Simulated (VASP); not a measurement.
# LiHPd (P1) in VASP: a series of runs

LiHPd is run at these levels: PBEsol; tasks: single point.

Everything below comes from runs of VASP 6.6.1. Logs are shortened: lines on timing, memory, paths and dates and some standing lists are left out, and cuts for length are marked.

## (1) The cell of the first run

The typed cell holds 3 atoms: a = 2.799 Å, b = 2.760 Å, c = 3.909 Å, α = 90.43°, β = 90.99°, γ = 89.95°.

## (2) Single point, PBEsol

The input, INCAR:

```
SYSTEM = LiHPd
PREC     = Accurate       ! precision mode
ENCUT    = 750            ! plane-wave cutoff, eV
EDIFF    = 1E-6           ! SCF threshold, eV
ISMEAR   = 0              ! smearing method
SIGMA    = 0.1            ! smearing width, eV
LREAL    = .False.        ! projectors in reciprocal space
LASPH    = .True.         ! aspherical terms in the spheres
NELM     = 120            ! most SCF steps
ALGO     = Normal         ! electronic algorithm
ISIF     = 2              ! what is computed and relaxed
LWAVE    = .False.        ! write WAVECAR
LCHARG   = .False.        ! write CHGCAR
GGA      = PS             ! functional
NBANDS   = 14             ! bands
GGA_COMPAT= .False.
```

The input, KPOINTS:

```
Automatic mesh
0
Gamma
  2 2 2
  0 0 0
```

The input, POSCAR:

```
LiHPd
1.0
    2.7984627259      0.0012632673     -0.0240841942
    0.0012632673      2.7597505389     -0.0103306454
   -0.0338310551     -0.0145114522      3.9087460760
Li H Pd
1 1 1
Direct
    0.4849682576      0.5153350243      0.5212840319
    0.5190361820      0.4814326166     -0.0153795027
    0.0265778270      0.0257751932      0.0493984102
```

Potentials or basis: VASP PAW PBE potentials, release 64 (Li_sv, H, Pd).

Command:

```console
cat potpaw_PBE.64/Li_sv/POTCAR potpaw_PBE.64/H/POTCAR potpaw_PBE.64/Pd/POTCAR > POTCAR
mpirun -np 1 vasp_std > vasp.out
```

OUTCAR:

```text
SYSTEM = LiHPd
   PREC = Accurate
   ENCUT = 750
   EDIFF = 1E-6
   ISMEAR = 0
   LREAL = .False.
   LASPH = .True.
   NELM = 120
   ISIF = 2
   GGA = PS

 ion  position               nearest neighbor table
   1  0.485  0.515  0.521-   3 2.60   3 2.64   3 2.75   3 2.80   3 2.81   3 2.82   3 2.88   3 2.90

   2  0.519  0.481  0.985-   3 1.89   3 1.91   3 2.05   3 2.08
   3  0.027  0.026  0.049-   2 1.89   2 1.91   2 2.05   2 2.08   1 2.60   1 2.64   1 2.75   1 2.80
                             1 2.81   1 2.82   1 2.88   1 2.90

  LATTYP: Found a triclinic cell.
 ALAT       =     4.8465751658
 B/A-ratio  =     0.5774318050
 C/A-ratio  =     0.5694268775
 COS(alpha) =     0.0009413359
 COS(beta)  =     0.0065598554
 COS(gamma) =     0.5913539331

  Lattice vectors:

 A1 = (  -2.8322937810,  -0.0157747195,   3.9328302702)
 A2 = (  -2.7984627259,  -0.0012632673,   0.0240841942)
 A3 = (  -0.0012632673,  -2.7597505389,   0.0103306454)

Analysis of symmetry for initial positions (statically):
=====================================================================
 Subroutine PRICEL returns:
 Original cell was already a primitive cell.

 Routine SETGRP: Setting up the symmetry group for a
 triclinic supercell.

 Subroutine GETGRP returns: Found  1 space group operations
 (whereof  1 operations were pure point group operations)
 out of a pool of  2 trial point group operations.

The static configuration has the point symmetry C_1 .

Analysis of symmetry for dynamics (positions and initial velocities):
=====================================================================
 Subroutine PRICEL returns:
 Original cell was already a primitive cell.

 Routine SETGRP: Setting up the symmetry group for a
 triclinic supercell.

 Subroutine GETGRP returns: Found  1 space group operations
 (whereof  1 operations were pure point group operations)
 out of a pool of  2 trial point group operations.

The dynamic configuration has the point symmetry C_1 .

 Subroutine INISYM returns: Found  1 space group operations
 (whereof  1 operations are pure point group operations),
 and found     1 'primitive' translations

----------------------------------------------------------------------------------------

                                     Primitive cell

  volume of cell :      30.1848

  direct lattice vectors                    reciprocal lattice vectors
     2.798462726  0.001263267 -0.024084194     0.357365729 -0.000152007  0.003092514
     0.001263267  2.759750539 -0.010330645    -0.000152007  0.362356692  0.001343955
    -0.033831055 -0.014511452  3.908746076     0.002201549  0.000956756  0.255859129

  length of vectors
     2.798566646  2.759770163  3.908919417     0.357379142  0.362359216  0.255870389

  position of ions in fractional coordinates (direct lattice)
     0.484968258  0.515335024  0.521284032
     0.519036182  0.481432617  0.984620497
     0.026577827  0.025775193  0.049398410

  ion indices of the primitive-cell ions
   primitive index   ion index
                 1           1
                 2           2
                 3           3

----------------------------------------------------------------------------------------

 KPOINTS: Automatic mesh

Automatic generation of k-mesh.
 Grid dimensions read from file:
 generate k-points for:    2    2    2

 Generating k-lattice:

  Cartesian coordinates                     Fractional coordinates (reciprocal lattice)
     0.178682865 -0.000076003  0.001546257     0.500000000  0.000000000 -0.000000000
    -0.000076003  0.181178346  0.000671978    -0.000000000  0.500000000  0.000000000
     0.001100774  0.000478378  0.127929564    -0.000000000  0.000000000  0.500000000

  Length of vectors
     0.178689571  0.181179608  0.127935194

  Shift w.r.t. Gamma in fractional coordinates (k-lattice)
     0.000000000  0.000000000  0.000000000

 Subroutine IBZKPT returns following result:
 ===========================================

 Found      8 irreducible k-points:

 Following reciprocal coordinates:
            Coordinates               Weight
  0.000000  0.000000  0.000000      1.000000
  0.500000  0.000000  0.000000      1.000000
  0.000000  0.500000  0.000000      1.000000
  0.500000  0.500000  0.000000      1.000000
  0.000000  0.000000  0.500000      1.000000
  0.500000  0.000000  0.500000      1.000000
  0.000000  0.500000  0.500000      1.000000
  0.500000  0.500000  0.500000      1.000000
   k-points           NKPTS =      8   k-points in BZ     NKDIM =      8   number of bands    NBANDS=     14
   number of dos      NEDOS =    301   number of ions     NIONS =      3
   total plane-waves  NPLWV =  28224
   dimension x,y,z NGX =    28 NGY =   28 NGZ =   36
   dimension x,y,z NGXF=    56 NGYF=   56 NGZF=   72
   ions per type =               1   1   1
   NGX,Y,Z   is equivalent  to a cutoff of  16.63, 16.87, 15.31 a.u.
   NGXF,Y,Z  is equivalent  to a cutoff of  33.27, 33.73, 30.62 a.u.
 SYSTEM =  LiHPd
   PREC   = accura    normal or accurate (medium, high low for compatibility)
   ISTART =      0    job   : 0-new  1-cont  2-samecut
   ICHARG =      2    charge: 1-file 2-atom 10-const
   ISPIN  =      1    spin polarized calculation?
   LNONCOLLINEAR =      F non collinear calculations
   LSORBIT =      F    spin-orbit coupling
   LASPH  =      T    aspherical Exc in radial PAW
   ENCUT  =  750.0 eV  55.12 Ry    7.42 a.u.   6.25  6.16  8.73*2*pi/ulx,y,z
   NELM   =    120;   NELMIN=  2; NELMDL= -5     # of ELM steps
   EDIFF  = 0.1E-05   stopping-criterion for ELM
   LREAL  =      F    real-space projection
[... 7 lines left out ...]
   TEBEG  =    0.0;   TEEND  =   0.0 temperature during run
   PSTRESS=    0.0 pullay stress
   NELECT =      14.0000    total number of electrons
   NUPDOWN=      -1.0000    fix difference up-down
   EMIN   =  10.00;   EMAX   =-10.00  energy-range for DOS
   EFERMI =   0.00;   METHOD = LEGACY
   ISMEAR =     0;   SIGMA  =   0.10  broadening in eV -4-tet -1-fermi 0-gaus
   EFERMI_NEDOS =   21; number of points for ismear=-14 and -15
   IALGO  =     38    algorithm
   IMIX   =      4    mixing-type and parameters
     AMIX     =   0.40;   BMIX     =  1.00
     AMIX_MAG =   1.60;   BMIX_MAG =  1.00
  volume/ion in A,a.u.               =      10.06        67.90
  Fermi-wavevector in a.u.,A,eV,Ry     =   1.267228  2.394714 21.849141  1.605867
  Thomas-Fermi vector in A             =   2.400387
   LORBIT       =      0    0 simple, 1 ext, 2 COOP (PROOUT), +10 PAW based schemes
   GGA     = PS    functional components
   LHFCALC =     F    Hartree Fock is set to
   AEXX    =    0.0000 exact exchange contribution
   IVDW    =     0    specifies the selected vdW correction
   LEPSILON=     F    determine dielectric tensor
   LRPA    =     F    only Hartree local field effects (RPA)
 non-spin polarized calculation
 Gauss-broadening in eV      SIGMA  =   0.10
  energy-cutoff  :      750.00
  volume of cell :       30.18
 maximum number of plane-waves:      1423
 NGX is ok and might be reduce to    28
   NGX = 13   NGY = 13   NGZ = 17

 number of electron      14.0000001 magnetization

 Free energy of the ion-electron system (eV)
  ---------------------------------------------------
  ext. energy  EPLUGINS =         0.00000000
  ---------------------------------------------------
  free energy    TOTEN  =       -11.67860118 eV

  energy without entropy =      -11.66544342  energy(sigma->0) =      -11.67202230

 E-fermi :   6.2489     XC(G=0): -10.9873

 val. band max:        6.2225767024   @ k =   0.5000   0.0000   0.5000
 cond. band min:       6.2753020894   @ k =   0.0000   0.5000   0.5000
 fundamental gap:      0.0527253870
 Fermi energy:         6.2489393959

 k-point     1 :       0.0000    0.0000    0.0000
  band No.  band energies     occupation
      1     -38.8577      2.00000
      2      -3.0912      2.00000
      3       1.3243      2.00000
      4       2.1771      2.00000
      5       4.3949      2.00000
      6       4.4898      2.00000
      7       4.7062      2.00000
      8       7.3380      0.00000
      9      12.0970      0.00000
     10      16.2752      0.00000
     11      16.6649      0.00000
     12      20.4955      0.00000
     13      21.4468      0.00000
     14      24.5403      0.00000

 k-point     2 :       0.5000    0.0000    0.0000
  band No.  band energies     occupation
      1     -38.8386      2.00000
      2       0.4203      2.00000
      3       1.2470      2.00000
      4       2.4164      2.00000
      5       2.8622      2.00000
      6       3.4341      2.00000
      7       4.6805      2.00000
      8       7.2853      0.00000
      9      12.9702      0.00000
     10      13.8213      0.00000
     11      14.6673      0.00000
     12      17.2593      0.00000
     13      21.4973      0.00000
     14      22.0879      0.00000

 k-point     3 :       0.0000    0.5000    0.0000
  band No.  band energies     occupation
      1     -38.8358      2.00000
      2       0.4020      2.00000
      3       1.4862      2.00000
      4       2.4514      2.00000
      5       2.9084      2.00000
      6       3.2304      2.00000
      7       4.6132      2.00000
      8       7.4896      0.00000
      9      12.9897      0.00000
     10      14.0033      0.00000
     11      14.7367      0.00000
     12      17.2451      0.00000
     13      20.9244      0.00000
     14      22.3128      0.00000

 k-point     4 :       0.5000    0.5000    0.0000
  band No.  band energies     occupation
      1     -38.8186      2.00000
      2      -1.7328      2.00000
      3       2.9175      2.00000
      4       2.9755      2.00000
      5       3.9025      2.00000
      6       5.7471      2.00000
      7       7.6390      0.00000
      8       7.8243      0.00000
      9      10.3297      0.00000
     10      12.6509      0.00000
     11      14.5430      0.00000
     12      16.7557      0.00000
     13      16.9347      0.00000
     14      20.4502      0.00000

 k-point     5 :       0.0000    0.0000    0.5000
  band No.  band energies     occupation
      1     -38.8564      2.00000
      2      -2.9841      2.00000
      3       1.3605      2.00000
      4       3.7231      2.00000
      5       4.1414      2.00000
      6       4.2588      2.00000
      7       4.3569      2.00000
      8       4.7099      2.00000
      9      15.7692      0.00000
     10      19.1446      0.00000
     11      19.2716      0.00000
     12      19.6618      0.00000
     13      19.8981      0.00000
     14      20.2904      0.00000

 k-point     6 :       0.5000    0.0000    0.5000
  band No.  band energies     occupation
      1     -38.8383      2.00000
      2       0.3303      2.00000
      3       1.4867      2.00000
      4       2.1683      2.00000
      5       3.4658      2.00000
      6       4.4872      2.00000
      7       4.5995      2.00000
      8       6.2226      1.29072
      9       9.3166      0.00000
     10      12.9402      0.00000
     11      17.7875      0.00000
     12      21.1134      0.00000
     13      21.9923      0.00000
     14      24.0413      0.00000

 k-point     7 :       0.0000    0.5000    0.5000
  band No.  band energies     occupation
      1     -38.8355      2.00000
      2       0.3562      2.00000
      3       1.6473      2.00000
      4       2.2460      2.00000
      5       3.2604      2.00000
      6       4.5095      2.00000
      7       4.5561      2.00000
      8       6.2753      0.70928
      9       9.5735      0.00000
     10      13.0873      0.00000
     11      17.6251      0.00000
     12      20.8215      0.00000
     13      21.9723      0.00000
     14      23.8827      0.00000

 k-point     8 :       0.5000    0.5000    0.5000
  band No.  band energies     occupation
      1     -38.8180      2.00000
      2      -1.8409      2.00000
      3       2.3724      2.00000
      4       2.4160      2.00000
      5       4.6742      2.00000
      6       5.7498      2.00000
      7       9.6284      0.00000
      8      10.4168      0.00000
      9      10.9295      0.00000
     10      12.1134      0.00000
     11      12.7835      0.00000
     12      12.9273      0.00000
     13      15.7000      0.00000
     14      16.2416      0.00000

------------------------ aborting loop because EDIFF is reached ----------------------------------------

  FORCE on cell =-STRESS in cart. coord.  units (eV):
  Direction    XX          YY          ZZ          XY          YZ          ZX
  --------------------------------------------------------------------------------------
  -------------------------------------------------------------------------------------
  Total        0.9897672      1.1316817      1.2844996      0.0043919     -0.1109066      0.1892897
  in kB       52.5357937     60.0684626     68.1798737      0.2331170     -5.8868064     10.0472967
  external PRESSURE =      60.2613766 kB  Pullay stress =       0.0000000 kB

 VOLUME and BASIS-vectors are now :
 -----------------------------------------------------------------------------
  energy-cutoff  :      750.00
  volume of cell :       30.18
      direct lattice vectors                 reciprocal lattice vectors
     2.798462726  0.001263267 -0.024084194     0.357365729 -0.000152007  0.003092514
     0.001263267  2.759750539 -0.010330645    -0.000152007  0.362356692  0.001343955
    -0.033831055 -0.014511452  3.908746076     0.002201549  0.000956756  0.255859129

 POSITION                                       TOTAL-FORCE (eV/Angst)
 -----------------------------------------------------------------------------------
      1.34018      1.41524      2.02056         0.154826      0.051818      0.027924
      1.41980      1.31500      3.83116         0.087911      0.488264      0.962691
      0.07274      0.07045      0.19218        -0.242737     -0.540082     -0.990615
 -----------------------------------------------------------------------------------
    total drift:                               -0.000409     -0.000211     -0.000098

  FREE ENERGIE OF THE ION-ELECTRON SYSTEM (eV)
  ---------------------------------------------------
  free  energy   TOTEN  =       -11.6786011818 eV

  energy  without entropy=      -11.6654434215  energy(sigma->0) =      -11.67202230
```

It took 7.5 s on 1 thread of Intel Xeon 8481C, shared host; peak memory 0.17 GiB.

Results:

```
Free energy            : -11.6786 eV
Pressure               : 6.0 GPa
Largest force          : 1.154 eV/Å
Band gap on the k mesh : zero (bands 7 and 8 overlap by 4.92 eV)
```

Forces on the atoms (eV/Å):
```
Li   0.155  0.052  0.028
H    0.088  0.488  0.963
Pd  -0.243 -0.540 -0.991
```

Levels at points of the mesh, in eV from the Fermi level:
| k point | band 3 | band 4 | band 5 | band 6 | band 7 | band 8 | band 9 | band 10 | band 11 | band 12 |
| --- | --- | --- | --- | --- | --- | --- | --- | --- | --- | --- |
| (0.00, 0.00, 0.00) | -4.92 | -4.07 | -1.85 | -1.76 | -1.54 | 1.09 | 5.85 | 10.03 | 10.42 | 14.25 |
| (0.50, 0.00, 0.00) | -5.00 | -3.83 | -3.39 | -2.81 | -1.57 | 1.04 | 6.72 | 7.57 | 8.42 | 11.01 |
| (0.00, 0.50, 0.00) | -4.76 | -3.80 | -3.34 | -3.02 | -1.64 | 1.24 | 6.74 | 7.75 | 8.49 | 11.00 |
| (0.50, 0.50, 0.00) | -3.33 | -3.27 | -2.35 | -0.50 | 1.39 | 1.58 | 4.08 | 6.40 | 8.29 | 10.51 |
| (0.00, 0.00, 0.50) | -4.89 | -2.53 | -2.11 | -1.99 | -1.89 | -1.54 | 9.52 | 12.90 | 13.02 | 13.41 |
| (0.50, 0.00, 0.50) | -4.76 | -4.08 | -2.78 | -1.76 | -1.65 | -0.03 | 3.07 | 6.69 | 11.54 | 14.86 |
| (0.00, 0.50, 0.50) | -4.60 | -4.00 | -2.99 | -1.74 | -1.69 | 0.03 | 3.32 | 6.84 | 11.38 | 14.57 |
| (0.50, 0.50, 0.50) | -3.88 | -3.83 | -1.57 | -0.50 | 3.38 | 4.17 | 4.68 | 5.86 | 6.53 | 6.68 |

Caveat: the k points lie up to 1.14 Å⁻¹ apart, too coarse for converged energies and pressures of a metal; the PAW data sets were made with another functional, which shifts forces and pressure a little.

(Continued in part 2 of 2.)

The gap in the log of VASP goes by the Fermi energy; the results here count the filled bands.